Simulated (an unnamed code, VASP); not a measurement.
# Cross-check of SrHBrO between VASP and the unnamed code

One calculation is typed for both programs; each brings its own data sets and cutoff. How far apart do they land? The cell is taken from a series of runs on this material, whose earlier steps may have relaxed or scaled it; both programs get it as it stands.

Program: the unnamed code. Level of theory: plane waves, with VASP 6.6.1 beside it; single point at PBE with D3(BJ). Results are calculated unless marked as measured.

**1. Set-up**

The cell holds 8 atoms: 2 Br, 2 Sr, 2 H and 2 O. Cell: a = 5.951 Å, b = 5.951 Å, c = 19.650 Å, α = 90.0°, β = 90.0°, γ = 42.8°. It derives from SrHBrO. As first built, before any earlier steps moved the atoms: kind sheets cut from a layered crystal; sheets 1. Vacuum lies along c.

**2. The unnamed code: single point, PBE with D3(BJ)**

The unnamed code runs on its default PAW (the set named soft_2) files.

With cell and atoms fixed, the geometry can't cause a difference; cores, projectors, grids and the points listed under the comparison can.

input.yaml reads:

```yaml
crystal:
  lattice:
    - [5.950577388, 0.0, 0.0]
    - [4.368944394, 4.040011898, 0.0]
    - [0.0, 0.0, 19.6503130456]
  atoms:
    - { symbol: Br, position: [0.4524714482, 0.4524714482, 0.6183925673] }
    - { symbol: Br, position: [0.3536875148, 0.3536875148, 0.3816074327] }
    - { symbol: Sr, position: [0.1545868284, 0.1545868284, 0.5794045954] }
    - { symbol: Sr, position: [0.6515721346, 0.6515721346, 0.4205954046] }
    - { symbol: H, position: [0.8209011017, 0.8209011017, 0.5431331239] }
    - { symbol: H, position: [0.9852578613, 0.9852578613, 0.4568668761] }
    - { symbol: O, position: [0.7336129908, 0.7336129908, 0.5363881284] }
    - { symbol: O, position: [0.0725459722, 0.0725459722, 0.4636118716] }
hamiltonian:
  xc: pbe
  pseudopotentials: { kind: paw }
  dispersion: d3bj
kpoints:
  mp_grid: { grid: [6, 6, 1] }
  band_path:
    path:
      - [0.0, 0.0, 0.0]
      - [0.02218, -0.02218, 0.0]
      - [0.06653, -0.06653, 0.0]
      - [0.11089, -0.11089, 0.0]
      - [0.15525, -0.15525, 0.0]
      - [0.1996, -0.1996, 0.0]
      - [0.24396, -0.24396, 0.0]
      - [0.28832, -0.28832, 0.0]
      - [0.32088, -0.24396, 0.0]
      - [0.38602, -0.15525, 0.0]
      - [0.41858, -0.11089, 0.0]
      - [0.48372, -0.02218, 0.0]
      - [0.54885, 0.06653, 0.0]
      - [0.61398, 0.15525, 0.0]
      - [0.67912, 0.24396, 0.0]
      - [0.71168, 0.28832, 0.0]
      - [0.67912, 0.32088, 0.0]
      - [0.64655, 0.35345, 0.0]
      - [0.61398, 0.38602, 0.0]
      - [0.58142, 0.41858, 0.0]
      - [0.56513, 0.43487, 0.0]
      - [0.53257, 0.46743, 0.0]
      - [0.5, 0.5, 0.0]
      - [0.46154, 0.46154, 0.0]
      - [0.38462, 0.38462, 0.0]
      - [0.30769, 0.30769, 0.0]
      - [0.23077, 0.23077, 0.0]
      - [0.15385, 0.15385, 0.0]
      - [0.07692, 0.07692, 0.0]
      - [0.0, 0.0, 0.0]
    npoints: 1
scf:
  occupations: { method: gaussian, width: 0.05 }
  n_extra_bands: 10
efield:
  axis: 3
  dipole_correction: true
  ramp_width: 0.04
output:
  forces: true
  eigenvalues: true
```

The run is started by

```sh
dft run input.yaml --threads 4 --pin off --max-ram 9216MiB --backend cpu --events-out ev --progress --plain --runs-dir out
```

Numbers of over 12 decimals in the logs are rounded to 6 here.

The program printed:

```text
scf.n_extra_bands = 10 over 24 filled bands (N_el = 48.0): the run solves 34 bands
Engine: dft, aarch64-unknown-linux-gnu
Pseudopotentials: kind: paw
Pseudopotential: Br, paw, valence charge 7, recommended cutoff 420 eV (normal), Br.paw
Pseudopotential: Sr, paw, valence charge 10, recommended cutoff 420 eV (normal), Sr.paw
Pseudopotential: H, paw, valence charge 1, recommended cutoff 420 eV (normal), H.paw
Pseudopotential: O, paw, valence charge 6, recommended cutoff 420 eV (normal), O.paw
Functional definition: PBE
  parameter kappa = 0.804
  parameter beta = 0.066725
  exchange = pbe_x(kappa = kappa, mu = beta*pi^2/3)
  correlation = pbe_c(beta = beta)
Crystal: 8 atoms, lattice volume = 472.401 Å³
Basis set: ecut = 420 eV, 9249 PW (Γ), exchange–correlation on 80×80×270 points (8 copies of the dense FFT grid, shifted against one another)
Bands: 34, of which v1, the nominal top of the filled ones, is band 24 counted from 1 (23 counted from 0)
Symmetry: 2 space group operations
k-points: 13 of 36 (time reversal used)
Non-local potential: Br, projectors of the file, l = 0: 2, l = 1: 2, l = 2: 2
Non-local potential: Sr, projectors of the file, l = 0: 3, l = 1: 2, l = 2: 2
Non-local potential: H, projectors of the file, l = 0: 2, l = 1: 1
Non-local potential: O, projectors of the file, l = 0: 2, l = 1: 2, l = 2: 1
PAW form: soft (Blöchl's): semilocal exchange-correlation on the pseudo side does not see the compensation charge
PAW one-centre angular grid: Br, 110 points (default); XC on 64 Gauss nodes
PAW one-centre angular grid: Sr, 110 points (default); XC on 64 Gauss nodes
PAW one-centre angular grid: H, 110 points (default); XC on 64 Gauss nodes
PAW one-centre angular grid: O, 110 points (default); XC on 64 Gauss nodes
Initial density: superposition of atomic densities (neutral atoms: chi_scale 0, normalization atom), corrected by the library's trained network
Initial wavefunctions: pseudopotential atomic-orbital guess
Functional: x = pbe(κ = 0.804, μ = 0.219515), c = pbe(β = 0.066725)
SCF iter   1: F=—  HF=-13832.876446 eV  |F-HF|=—  |Δ(HF+E_count)|=         —  Δρ=1.08e-3  dr2=6.92e-3  ethr=1.77e-3  p=0.000 e·Å  D=5.63e-14 V/Å  ΔV_dip=-0.00 eV  dr2_dipole=8.82e-9  V_vac-E_F(+/−)=4.07/4.07 eV  ⟨swp⟩=13.7  Hψ=3395  notcnv=0  defer=1
efield: sawtooth ramp at fractional position 0.9800 (placed from the atoms, in the widest stretch of the axis that holds none; the zero of the levels goes with the place), width 0.0400; the density the first Hamiltonian is built on has a dipole p = 0.000 e·Å; the dipole correction subtracts the counter field D = 5.63e-14 V/Å, which shifts the + side's vacuum level by -0.00 eV against the − side's; the planar-averaged density in the ramp window peaks in size at 4.3e-6 e/Å³
preconditioner: auto → Resta (q_TF=auto, 1.864 Å⁻¹)  ε∞=1.7  [insulator: Δε(μ)=4.120 eV  Ē_g=14.050 eV  σ=0.050 eV  W_gap=1.00  n_scr=56 (ndim 8)  ℏωp=11.3 eV  f_vac=0.610  D(μ)=0.00/eV (n_scr^D=0)  ε∞_Penn≈1.7  vacuum switching on, ρ_ref=1.4e-2 e/Å³]
SCF iter   2: F=—  HF=-13832.881513 eV  |F-HF|=—  |Δ(HF+E_count)|=   5.07e-3  Δρ=8.86e-4  dr2=3.45e-3  ethr=1.44e-5  p=0.000 e·Å  D=2.69e-5 V/Å  ΔV_dip=-0.00 eV  dr2_dipole=4.68e-9  V_vac-E_F(+/−)=4.09/4.09 eV  ⟨swp⟩=3.1  Hψ=1077  notcnv=0  defer=38
SCF iter   3: F=—  HF=-13832.881086 eV  |F-HF|=—  |Δ(HF+E_count)|=   4.28e-4  Δρ=2.69e-4  dr2=4.07e-4  ethr=7.19e-6  p=0.000 e·Å  D=1.40e-5 V/Å  ΔV_dip=-0.00 eV  dr2_dipole=8.68e-10  V_vac-E_F(+/−)=4.11/4.11 eV  ⟨swp⟩=2.0  Hψ=674  notcnv=0  defer=38
SCF iter   4: F=—  HF=-13832.881531 eV  |F-HF|=—  |Δ(HF+E_count)|=   4.45e-4  Δρ=9.43e-5  dr2=6.49e-5  ethr=8.49e-7  p=-0.000 e·Å  D=-6.10e-6 V/Å  ΔV_dip=0.00 eV  dr2_dipole=3.67e-10  V_vac-E_F(+/−)=4.14/4.14 eV  ⟨swp⟩=2.4  Hψ=762  notcnv=0  defer=38
SCF iter   5: F=—  HF=-13832.881534 eV  |F-HF|=—  |Δ(HF+E_count)|=   2.79e-6  Δρ=4.30e-5  dr2=1.06e-5  ethr=1.35e-7  p=-0.000 e·Å  D=-1.83e-6 V/Å  ΔV_dip=0.00 eV  dr2_dipole=7.41e-12  V_vac-E_F(+/−)=4.14/4.14 eV  ⟨swp⟩=2.1  Hψ=598  notcnv=0  defer=38
SCF iter   6: F=—  HF=-13832.881535 eV  |F-HF|=—  |Δ(HF+E_count)|=   1.37e-6  Δρ=1.90e-5  dr2=1.51e-6  ethr=2.21e-8  p=-0.000 e·Å  D=-1.40e-6 V/Å  ΔV_dip=0.00 eV  dr2_dipole=8.69e-11  V_vac-E_F(+/−)=4.15/4.15 eV  ⟨swp⟩=2.2  Hψ=646  notcnv=0  defer=38
SCF iter   7: F=—  HF=-13832.881535 eV  |F-HF|=—  |Δ(HF+E_count)|=   1.29e-7  Δρ=8.48e-6  dr2=2.74e-7  ethr=3.15e-9  p=0.000 e·Å  D=6.38e-7 V/Å  ΔV_dip=-0.00 eV  dr2_dipole=1.70e-11  V_vac-E_F(+/−)=4.15/4.15 eV  ⟨swp⟩=2.0  Hψ=687  notcnv=0  defer=38
SCF iter   8: F=-13832.881535 eV  HF=-13832.881535 eV  |F-HF|=3.14e-8  |Δ(HF+E_count)|=   2.06e-8  Δρ=1.36e-6  dr2=7.14e-9  ethr=2.08e-10  p=0.000 e·Å  D=3.90e-8 V/Å  ΔV_dip=-0.00 eV  dr2_dipole=5.76e-14  V_vac-E_F(+/−)=4.15/4.15 eV  ⟨swp⟩=16.8  Hψ=2682  notcnv=0
SCF 1 converged in 8 iterations: F = -13832.881535 eV  dr2 = 7.14e-9
  greatest PAW one-centre occupation: 0.987 electrons in one spin orbital (limit 2), on the Sr atom at site 3 (counted from 0), in its partial waves of l = 0
NSCF: frozen V_eff on 30 k-points
efield: sawtooth ramp at fractional position 0.9800 (kept from the solve that this one continues, or follows in the run), width 0.0400; the density the first Hamiltonian is built on has a dipole p = 0.000 e·Å; the dipole correction subtracts the counter field D = 3.90e-8 V/Å, which shifts the + side's vacuum level by -0.00 eV against the − side's; the planar-averaged density in the ramp window peaks in size at 1.7e-6 e/Å³
SCF converged after 8 iterations
Free energy (F): -13832.881535 eV
Harris-Foulkes:  -13832.881535 eV  (|F-HF|=3.14e-8)
Internal energy: -13832.881535 eV  (E = F + TS)
E sigma→0 (E₀):  -13832.881535 eV
Fermi energy:    -0.891484 eV
Dipole field:    D = -0.000000 V/Å  (p = -0.000000 e·Å, saw-weighted, corrected)
Work function:   Φ+ = 4.1466 eV   Φ− = 4.1466 eV
Levels:          The Fermi level and band energies are counted from a zero that moves with the ramp; work functions are not
--- Per-component energies (eV) ---
  E_band       = -601.925491
  E_kinetic    = 1135.658968
  E_local      = -16666.339086  (includes V_loc(G=0)·N_el)
  E_nonlocal   = 643.721750
  E_hartree    = 7603.408082
  E_xc         = -1042.310723
  E_vxc        = -743.899080  (∫ρ·V_xc dr)
  E_paw        = -10200.276218  (= ΣΔE_a)
  E_vpaw       = -177.887879  (= ΣTr[D̂ρ^β])
  E_aug_tail   = 0.002512  (compensation charges beyond the density's cutoff)
  E_efield     = 0.000000  (sawtooth field / dipole correction)
  E_vefield    = 0.000000  (∫n·V_field dr)
  E_ewald      = 4694.118206
  E_disp       = -0.865027  (pairwise vdW)
  E_smearing   = -0.000000  (= −TS)
  E_closure    = -0.000000  (closes the sum)
  Σ components = -13832.881535   (vs F -13832.881535, Δ=0.00e0)
--- Forces (eV/Å), atoms counted from 1 ---
  atom   1  Br    -0.01434790    -0.00561709    -0.00331556
  atom   2  Br     0.01434818     0.00561720     0.00331553
  atom   3  Sr    -0.00170916    -0.00066912    -0.04186215
  atom   4  Sr     0.00171053     0.00066966     0.04186116
  atom   5  H     -0.15051433    -0.05892518    -0.00018102
  atom   6  H      0.15047261     0.05890885     0.00017553
  atom   7  O      0.08455451     0.03310243     0.02519005
  atom   8  O     -0.08450616    -0.03308350    -0.02518181
  max |Σ_I F_I| component: 8.27e-6 eV/Å
--- Band table (eV; the first three rows and the last of 13) ---
  k-point 0: bands = [... 20 lower, -3.5563, -3.2564, -3.1305, -2.9462, 1.1632, 1.9002, 3.0295, 3.3466, ... 6 higher]
  k-point 1: bands = [... 20 lower, -3.4995, -3.3666, -3.2099, -3.1863, 1.6165, 2.1847, 3.1957, 3.4495, ... 6 higher]
  k-point 2: bands = [... 20 lower, -3.6264, -3.5071, -3.2138, -3.2056, 2.4346, 2.7091, 3.3414, 3.3794, ... 6 higher]
  k-point 12: bands = [... 20 lower, -3.2395, -3.1874, -3.1735, -3.1448, 2.4639, 2.4796, 2.5929, 3.1465, ... 6 higher]
```

The job ended after 14 s (4 threads of Arm Neoverse V1, shared host; peak memory 0.82 GiB).

Reading the cycles: dr2 is the Hartree energy of the density residual (eV), the measure of convergence; HF is the Harris–Foulkes estimate of the energy, which meets the free energy F at convergence.

**3. VASP: single point, PBE with D3(BJ)**

The same cell, functional, mesh and smearing now go to VASP, with its own data sets and cutoff.

Lines of VASP's logs that name or quote its potential files are left out.

INCAR reads:

```
SYSTEM = SrHBrO
PREC = Accurate
ENCUT = 670
EDIFF = 1E-06
NELM = 100
ISMEAR = 0
SIGMA = 0.05
LREAL = .FALSE.
ALGO = Normal
GGA = PE
IVDW = 12
NBANDS = 32
LORBIT = 11
LWAVE = .FALSE.
LCHARG = .FALSE.
KPAR = 2
ISIF = 0
LDIPOL = .TRUE.
IDIPOL = 3
DIPOL = 0.5 0.5 0.5
LVHAR = .TRUE.
```

POSCAR reads:

```
SrHBrO
1.0
    5.9505773880      0.0000000000      0.0000000000
    4.3689443940      4.0400118980      0.0000000000
    0.0000000000      0.0000000000     19.6503130456
Br Sr H O
2 2 2 2
Direct
    0.4524714482      0.4524714482      0.6183925673
    0.3536875148      0.3536875148      0.3816074327
    0.1545868284      0.1545868284      0.5794045954
    0.6515721346      0.6515721346      0.4205954046
    0.8209011017      0.8209011017      0.5431331239
    0.9852578613      0.9852578613      0.4568668761
    0.7336129908      0.7336129908      0.5363881284
    0.0725459722      0.0725459722      0.4636118716
```

KPOINTS reads:

```
Automatic mesh
0
Gamma
6 6 1
0 0 0
```

PAW data sets: Br_GW, Sr_sv_GW, H_GW and O_GW (PBE family, release 64).

The run is started by

```sh
mpirun -np 2 vasp_std
```

The program printed:

```text
[banner, memory and clock lines left out]
running    2 mpi-ranks, on    1 nodes
 distrk:  each k-point on    1 cores,    2 groups
 distr:  one band on    1 cores,    1 groups

 POSCAR found type information on POSCAR BrSrH O
 POSCAR found :  4 types and       8 ions
 LDA part: xc-table for (Slater+PW92), standard interpolation
 POSCAR, INCAR and KPOINTS ok, starting setup
 FFT: planning ... GRIDC
 FFT: planning ... GRID_SOFT
 FFT: planning ... GRID
 WAVECAR not read
 entering main loop
       N       E                     dE             d eps       ncg     rms          rms(c)
DAV:   1     0.570473742234E+03    0.57047E+03   -0.20378E+04   864   0.139E+03
DAV:   2     0.495736921872E+02   -0.52090E+03   -0.49582E+03  1328   0.354E+02
DAV:   3    -0.515048459396E+02   -0.10108E+03   -0.10063E+03  1072   0.166E+02
DAV:   4    -0.562325988119E+02   -0.47278E+01   -0.47215E+01  1384   0.571E+01
DAV:   5    -0.563064721644E+02   -0.73873E-01   -0.73818E-01  1040   0.425E+00    0.188E+01
DAV:   6    -0.489632342546E+02    0.73432E+01   -0.29182E+01  1248   0.434E+01    0.221E+01
DAV:   7    -0.488682137342E+02    0.95021E-01   -0.12057E+00  1048   0.594E+00    0.151E+01
DAV:   8    -0.484785927659E+02    0.38962E+00   -0.68375E-01  1224   0.878E+00    0.484E+00
DAV:   9    -0.483130285708E+02    0.16556E+00   -0.46127E-01  1040   0.376E+00    0.225E+00
DAV:  10    -0.483109149619E+02    0.21136E-02   -0.76996E-02  1224   0.240E+00    0.110E+00
DAV:  11    -0.483036228312E+02    0.72921E-02   -0.15567E-02  1288   0.106E+00    0.156E+00
DAV:  12    -0.483033306569E+02    0.29217E-03   -0.12439E-02  1200   0.740E-01    0.906E-01
DAV:  13    -0.483037357632E+02   -0.40511E-03   -0.64928E-03  1144   0.619E-01    0.130E-01
DAV:  14    -0.483045984768E+02   -0.86271E-03   -0.10151E-03  1200   0.280E-01    0.110E-01
[...]
DAV:  18    -0.483060169085E+02   -0.39872E-03   -0.49055E-05  1000   0.280E-02    0.265E-02
DAV:  19    -0.483062811325E+02   -0.26422E-03   -0.25943E-05   984   0.207E-02    0.595E-02
DAV:  20    -0.483063788654E+02   -0.97733E-04   -0.93219E-06  1104   0.182E-02    0.272E-02
DAV:  21    -0.483064479527E+02   -0.69087E-04   -0.79289E-06   992   0.190E-02    0.494E-03
DAV:  22    -0.483064583602E+02   -0.10407E-04   -0.10537E-06   760   0.718E-03    0.164E-03
DAV:  23    -0.483064654557E+02   -0.70955E-05   -0.11636E-06   736   0.686E-03    0.104E-03
DAV:  24    -0.483064672311E+02   -0.17754E-05   -0.25281E-07   656   0.470E-03    0.124E-03
DAV:  25    -0.483064676375E+02   -0.40635E-06   -0.10718E-07   696   0.337E-03
   1 F= -.49171374E+02 E0= -.49171374E+02  d E =-.147572E-15
```

(Part 1 of 2 ends here.)

[Lines on the potential files, build, host, timing and source positions are cut from VASP's logs without a mark.]

[Logs are printed without paths, hosts, clocks, repeated set-up lines and the standing remarks that a program may print on its own settings, such as how far it seeks lower states.]

[Hosts, paths, dates, database ids (printed as entryN), source tags and the programs' standing remarks are cut or masked in the printed files.]
